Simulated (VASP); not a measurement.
# HfGeTe (P4/nmm) in VASP: a series of runs

HfGeTe is run at these levels: PBEsol; tasks: single point.

Everything below comes from runs of VASP 6.6.1. Logs are shortened: lines on timing, memory, paths and dates and some standing lists are left out, and cuts for length are marked.

## 1. The cell of the first run

The structure is tetragonal, space group P4/nmm (No. 129). The conventional cell has a = 3.720 Å, b = 3.720 Å, c = 8.178 Å, α = 90.00°, β = 90.00°, γ = 90.00°. Hf (site symmetry 4mm) has 4 Ge at 2.76 Å and 5 Te at 2.85 to 3.02 Å and 4 Hf at 3.72 Å within 3.8 Å. Ge (site symmetry -4m2) has 8 Ge at 2.63 to 3.72 Å and 4 Hf at 2.76 Å and 4 Te at 3.63 Å within 3.8 Å. Te (site symmetry 4mm) has 5 Hf at 2.85 to 3.02 Å and 8 Te at 3.26 to 3.72 Å and 4 Ge at 3.63 Å within 3.8 Å.

## 2. Single point, PBEsol

INCAR reads:

```
ALGO     = Normal         # electronic algorithm
EDIFF    = 1E-7           # SCF threshold, eV
ENCUT    = 520            # plane-wave cutoff, eV
GGA      = PS             # functional
ISIF     = 2              # what is computed and relaxed
ISMEAR   = 0              # smearing method
LASPH    = True           # aspherical terms in the spheres
LCHARG   = False          # write CHGCAR
LREAL    = False          # projectors in reciprocal space
LWAVE    = False          # write WAVECAR
NBANDS   = 39             # bands
NELM     = 60             # most SCF steps
PREC     = Accurate       # precision mode
SIGMA    = 0.1            # smearing width, eV
```

KPOINTS reads:

```
k-points
0
Gamma
  10 10 4
```

POSCAR reads:

```
HfGeTe
1.0
    3.7200003987      0.0000000000      0.0000000000
    0.0000000000      3.7200003987      0.0000000000
    0.0000000000      0.0000000000      8.1776209478
Hf Ge Te
2 2 2
Direct
    0.0000000000      0.5000000000      0.2489551380
    0.5000000000      0.0000000000      0.7510448620
    0.0000000000      0.0000000000      0.0000000000
    0.5000000000      0.5000000000      0.0000000000
    0.0000000000      0.5000000000      0.6181891546
    0.5000000000      0.0000000000      0.3818108454
```

Potentials or basis: VASP PAW PBE potentials, release 64 (Hf_pv, Ge_d, Te).

Launch:

```
> cat potpaw_PBE.64/Hf_pv/POTCAR potpaw_PBE.64/Ge_d/POTCAR potpaw_PBE.64/Te/POTCAR > POTCAR
> mpirun -np 1 vasp_std > vasp.out
```

OUTCAR:

```text
EDIFF = 1E-7
   ENCUT = 520
   GGA = PS
   ISIF = 2
   ISMEAR = 0
   LASPH = True
   LREAL = False
   NELM = 60
   PREC = Accurate

 ion  position               nearest neighbor table
   1  0.000  0.500  0.249-   3 2.76   4 2.76   3 2.76   4 2.76   6 2.85   6 2.85   6 2.85   6 2.85
                             5 3.02
   2  0.500  0.000  0.751-   3 2.76   4 2.76   4 2.76   3 2.76   5 2.85   5 2.85   5 2.85   5 2.85
                             6 3.02
   3  0.000  0.000  0.000-   4 2.63   4 2.63   4 2.63   4 2.63   2 2.76   2 2.76   1 2.76   1 2.76

   4  0.500  0.500  0.000-   3 2.63   3 2.63   3 2.63   3 2.63   2 2.76   1 2.76   1 2.76   2 2.76

   5  0.000  0.500  0.618-   2 2.85   2 2.85   2 2.85   2 2.85   1 3.02   6 3.26   6 3.26   6 3.26
                             6 3.26
   6  0.500  0.000  0.382-   1 2.85   1 2.85   1 2.85   1 2.85   2 3.02   5 3.26   5 3.26   5 3.26
                             5 3.26

  LATTYP: Found a simple tetragonal cell.
 ALAT       =     3.7200003987
 C/A-ratio  =     2.1982849654

  Lattice vectors:

 A1 = (   3.7200003987,   0.0000000000,   0.0000000000)
 A2 = (   0.0000000000,   3.7200003987,   0.0000000000)
 A3 = (   0.0000000000,   0.0000000000,   8.1776209478)

Analysis of symmetry for initial positions (statically):
=====================================================================
 Subroutine PRICEL returns:
 Original cell was already a primitive cell.

 Routine SETGRP: Setting up the symmetry group for a
 simple tetragonal supercell.

 Subroutine GETGRP returns: Found 16 space group operations
 (whereof  8 operations were pure point group operations)
 out of a pool of 16 trial point group operations.

The static configuration has the point symmetry D_2d.
 The point group associated with its full space group is D_4h.

Analysis of symmetry for dynamics (positions and initial velocities):
=====================================================================
 Subroutine PRICEL returns:
 Original cell was already a primitive cell.

 Routine SETGRP: Setting up the symmetry group for a
 simple tetragonal supercell.

 Subroutine GETGRP returns: Found 16 space group operations
 (whereof  8 operations were pure point group operations)
 out of a pool of 16 trial point group operations.

The dynamic configuration has the point symmetry D_2d.
 The point group associated with its full space group is D_4h.

 Subroutine INISYM returns: Found 16 space group operations
 (whereof  8 operations are pure point group operations),
 and found     1 'primitive' translations
[... 106 lines left out ...]
   NSW    =      0    number of steps for IOM
   IBRION =     -1    ionic relax: 0-MD 1-quasi-New 2-CG
   NFREE  =      0    steps in history (QN), initial steepest desc. (CG)
   ISIF   =      2    stress and relaxation
   ISYM   =      2    0-nonsym 1-usesym 2-fastsym
   POTIM  = 0.5000    time-step for ionic-motion
   TEBEG  =    0.0;   TEEND  =   0.0 temperature during run
   PSTRESS=    0.0 pullay stress
   NELECT =      60.0000    total number of electrons
   NUPDOWN=      -1.0000    fix difference up-down
   EMIN   =  10.00;   EMAX   =-10.00  energy-range for DOS
   EFERMI =   0.00;   METHOD = LEGACY
   ISMEAR =     0;   SIGMA  =   0.10  broadening in eV -4-tet -1-fermi 0-gaus
   EFERMI_NEDOS =   21; number of points for ismear=-14 and -15
   IALGO  =     38    algorithm
   IMIX   =      4    mixing-type and parameters
     AMIX     =   0.40;   BMIX     =  1.00
     AMIX_MAG =   1.60;   BMIX_MAG =  1.00
  volume/ion in A,a.u.               =      18.86       127.28
  Fermi-wavevector in a.u.,A,eV,Ry     =   1.325015  2.503916 23.887284  1.755666
  Thomas-Fermi vector in A             =   2.454507
   LORBIT       =      0    0 simple, 1 ext, 2 COOP (PROOUT), +10 PAW based schemes
   GGA     = PS    functional components
   LHFCALC =     F    Hartree Fock is set to
   AEXX    =    0.0000 exact exchange contribution
   IVDW    =     0    specifies the selected vdW correction
   LEPSILON=     F    determine dielectric tensor
   LRPA    =     F    only Hartree local field effects (RPA)
 non-spin polarized calculation
 Gauss-broadening in eV      SIGMA  =   0.10
  energy-cutoff  :      520.00
  volume of cell :      113.17
 maximum number of plane-waves:      3084
 NGX is ok and might be reduce to    28
   NGX = 13   NGY = 13   NGZ = 31

 number of electron      59.9999986 magnetization

 Free energy of the ion-electron system (eV)
  ---------------------------------------------------
  ext. energy  EPLUGINS =         0.00000000
  ---------------------------------------------------
  free energy    TOTEN  =       -42.02166655 eV

  energy without entropy =      -42.01582157  energy(sigma->0) =      -42.01874406

 E-fermi :   9.2203     XC(G=0): -11.8638

 val. band max:        9.1983773321   @ k =   0.2000   0.2000   0.0000
 cond. band min:       9.2655591537   @ k =   0.3000   0.1000   0.0000
 fundamental gap:      0.0671818217
 Fermi energy:         9.2203095728

 k-point     1 :       0.0000    0.0000    0.0000
  band No.  band energies     occupation
      1     -21.8670      2.00000
      2     -21.8670      2.00000
      3     -21.8661      2.00000
      4     -21.8661      2.00000
      5     -21.8618      2.00000
      6     -21.8361      2.00000
[... 997 lines left out ...]
     38      12.8152      0.00000
     39      13.6878      0.00000

 [... further k-points ...]

------------------------ aborting loop because EDIFF is reached ----------------------------------------

  FORCE on cell =-STRESS in cart. coord.  units (eV):
  Direction    XX          YY          ZZ          XY          YZ          ZX
  --------------------------------------------------------------------------------------
  -------------------------------------------------------------------------------------
  Total        8.4510328      8.4510328      8.3462644      0.0000000      0.0000000      0.0000000
  in kB      119.6485448    119.6485448    118.1652479      0.0000000      0.0000000      0.0000000
  external PRESSURE =     119.1541125 kB  Pullay stress =       0.0000000 kB

 VOLUME and BASIS-vectors are now :
 -----------------------------------------------------------------------------
  energy-cutoff  :      520.00
  volume of cell :      113.17
      direct lattice vectors                 reciprocal lattice vectors
     3.720000399  0.000000000  0.000000000     0.268817175  0.000000000  0.000000000
     0.000000000  3.720000399  0.000000000     0.000000000  0.268817175  0.000000000
     0.000000000  0.000000000  8.177620948     0.000000000  0.000000000  0.122284954

 POSITION                                       TOTAL-FORCE (eV/Angst)
 -----------------------------------------------------------------------------------
      0.00000      1.86000      2.03586         0.000000      0.000000     -0.009982
      1.86000      0.00000      6.14176         0.000000     -0.000000      0.009982
      0.00000      0.00000      0.00000         0.000000      0.000000      0.000000
      1.86000      1.86000      0.00000        -0.000000     -0.000000      0.000000
      0.00000      1.86000      5.05532        -0.000000     -0.000000     -0.001124
      1.86000      0.00000      3.12230         0.000000     -0.000000      0.001124
 -----------------------------------------------------------------------------------
    total drift:                                0.000000      0.000000     -0.000000

  FREE ENERGIE OF THE ION-ELECTRON SYSTEM (eV)
  ---------------------------------------------------
  free  energy   TOTEN  =       -42.0216665504 eV

  energy  without entropy=      -42.0158215732  energy(sigma->0) =      -42.01874406
```

Wall time 2.1 min (1 thread of Intel Xeon 6975P-C (Granite Rapids), shared host); peak memory 0.39 GiB.

Results:

* Free energy: -42.0217 eV
* Pressure: 11.9 GPa
* Largest force: 0.010 eV/Å
* Band gap on the k mesh: zero (bands 30 and 31 overlap by 0.48 eV)

Forces in eV/Å, atoms in the order of the input:
```
Hf   0.000  0.000 -0.010
Hf   0.000  0.000  0.010
Ge   0.000  0.000  0.000
Ge   0.000  0.000  0.000
Te   0.000  0.000 -0.001
Te   0.000  0.000  0.001
```

Stress tensor (GPa, compression positive):
```
11.96  0.00  0.00
 0.00 11.96  0.00
 0.00  0.00 11.82
```

Levels at points of the mesh, in eV from the Fermi level:
```csv
k point,band 27,band 28,band 29,band 30,band 31,band 32,band 33,band 34
"(0.00, 0.00, 0.00)",-2.55,-1.02,-1.02,-0.65,-0.19,0.15,1.41,1.55
"(0.50, 0.00, 0.00)",-2.05,-2.05,-0.89,-0.89,0.66,0.66,1.91,1.91
"(0.50, 0.50, 0.00)",-3.77,-3.77,-2.41,-2.41,2.57,2.57,3.20,3.20
"(0.00, 0.00, 0.50)",-2.56,-2.33,-0.86,-0.86,0.24,0.42,1.48,1.48
"(0.50, 0.00, 0.50)",-1.54,-1.54,-0.48,-0.48,1.08,1.08,1.70,1.70
"(0.50, 0.50, 0.50)",-3.41,-3.41,-2.44,-2.44,1.22,1.22,2.71,2.71
```

Caveat: the cell stands under pressure; the PAW data sets were made with another functional, which shifts forces and pressure a little; spin-orbit coupling is left out, which moves the levels of the heavy elements.

## 3. Single point, PBEsol

This run uses another cell than the first one, of 14.16 Å³/atom.

INCAR reads:

```
SYSTEM = HfGeTe
PREC     = Accurate       ! precision mode
ENCUT    = 520            ! plane-wave cutoff, eV
EDIFF    = 1E-6           ! SCF threshold, eV
ISMEAR   = 0              ! smearing method
SIGMA    = 0.1            ! smearing width, eV
LREAL    = .False.        ! projectors in reciprocal space
LASPH    = .True.         ! aspherical terms in the spheres
NELM     = 80             ! most SCF steps
ALGO     = Normal         ! electronic algorithm
ISIF     = 2              ! what is computed and relaxed
LWAVE    = .False.        ! write WAVECAR
LCHARG   = .False.        ! write CHGCAR
GGA      = PS             ! functional
NBANDS   = 39             ! bands
```

KPOINTS reads:

```
regular mesh
0
Gamma
  10 10 6
  0 0 0
```

POSCAR reads:

```
HfGeTe
1.0
    3.3686809200      0.0000000000      0.0000000000
    0.0000000000      3.3686809200      0.0000000000
    0.0000000000      0.0000000000      7.4879780721
Hf Ge Te
2 2 2
Direct
    0.0000000000      0.5000000000      0.2498618354
    0.5000000000      0.0000000000      0.7501381646
    0.0000000000      0.0000000000      0.0000000000
    0.5000000000      0.5000000000      0.0000000000
    0.0000000000      0.5000000000      0.6147049032
    0.5000000000      0.0000000000      0.3852950968
```

Potentials or basis: VASP PAW PBE potentials, release 64 (Hf_pv, Ge_d, Te).

Launch:

```
> cat potpaw_PBE.64/Hf_pv/POTCAR potpaw_PBE.64/Ge_d/POTCAR potpaw_PBE.64/Te/POTCAR > POTCAR
> mpirun -np 1 vasp_std > vasp.out
```

It took 2.2 min on 1 thread of Intel Xeon 6975P-C (Granite Rapids), shared host; peak memory 0.38 GiB.

It converged, with:

```yaml
Free_energy: -34.4357 eV
Pressure: 91.3 GPa
Largest_force: 0.041 eV/Å
Band_gap_on_the_k_mesh: zero (bands 30 and 31 overlap by 0.59 eV)
```

Forces in eV/Å, atoms in the order of the input:
```
Hf   0.000  0.000 -0.041
Hf   0.000  0.000  0.041
Ge   0.000  0.000  0.000
Ge   0.000  0.000  0.000
Te   0.000  0.000  0.032
Te   0.000  0.000 -0.032
```

Levels at points of the mesh, in eV from the Fermi level:
```
           k point  band 28  band 29  band 30  band 31  band 32  band 33
(0.00, 0.00, 0.00)    -1.21    -0.77    -0.77     0.13     0.92     1.78
(0.50, 0.00, 0.00)    -2.57    -1.34    -1.34     1.40     1.40     2.34
(0.50, 0.50, 0.00)    -4.37    -2.98    -2.98     4.10     4.10     4.44
(0.00, 0.00, 0.50)    -1.62    -0.22    -0.22    -0.15     1.38     1.85
(0.50, 0.00, 0.50)    -2.26    -0.64    -0.64     1.74     1.74     1.83
(0.50, 0.50, 0.50)    -4.22    -2.99    -2.99     1.95     1.95     4.10
```

Caveat: the cell stands under pressure; the PAW data sets were made with another functional, which shifts forces and pressure a little; spin-orbit coupling is left out, which moves the levels of the heavy elements.

(Part 1 of 2 ends here.)

The gap in the log of VASP goes by the Fermi energy; the results here count the filled bands.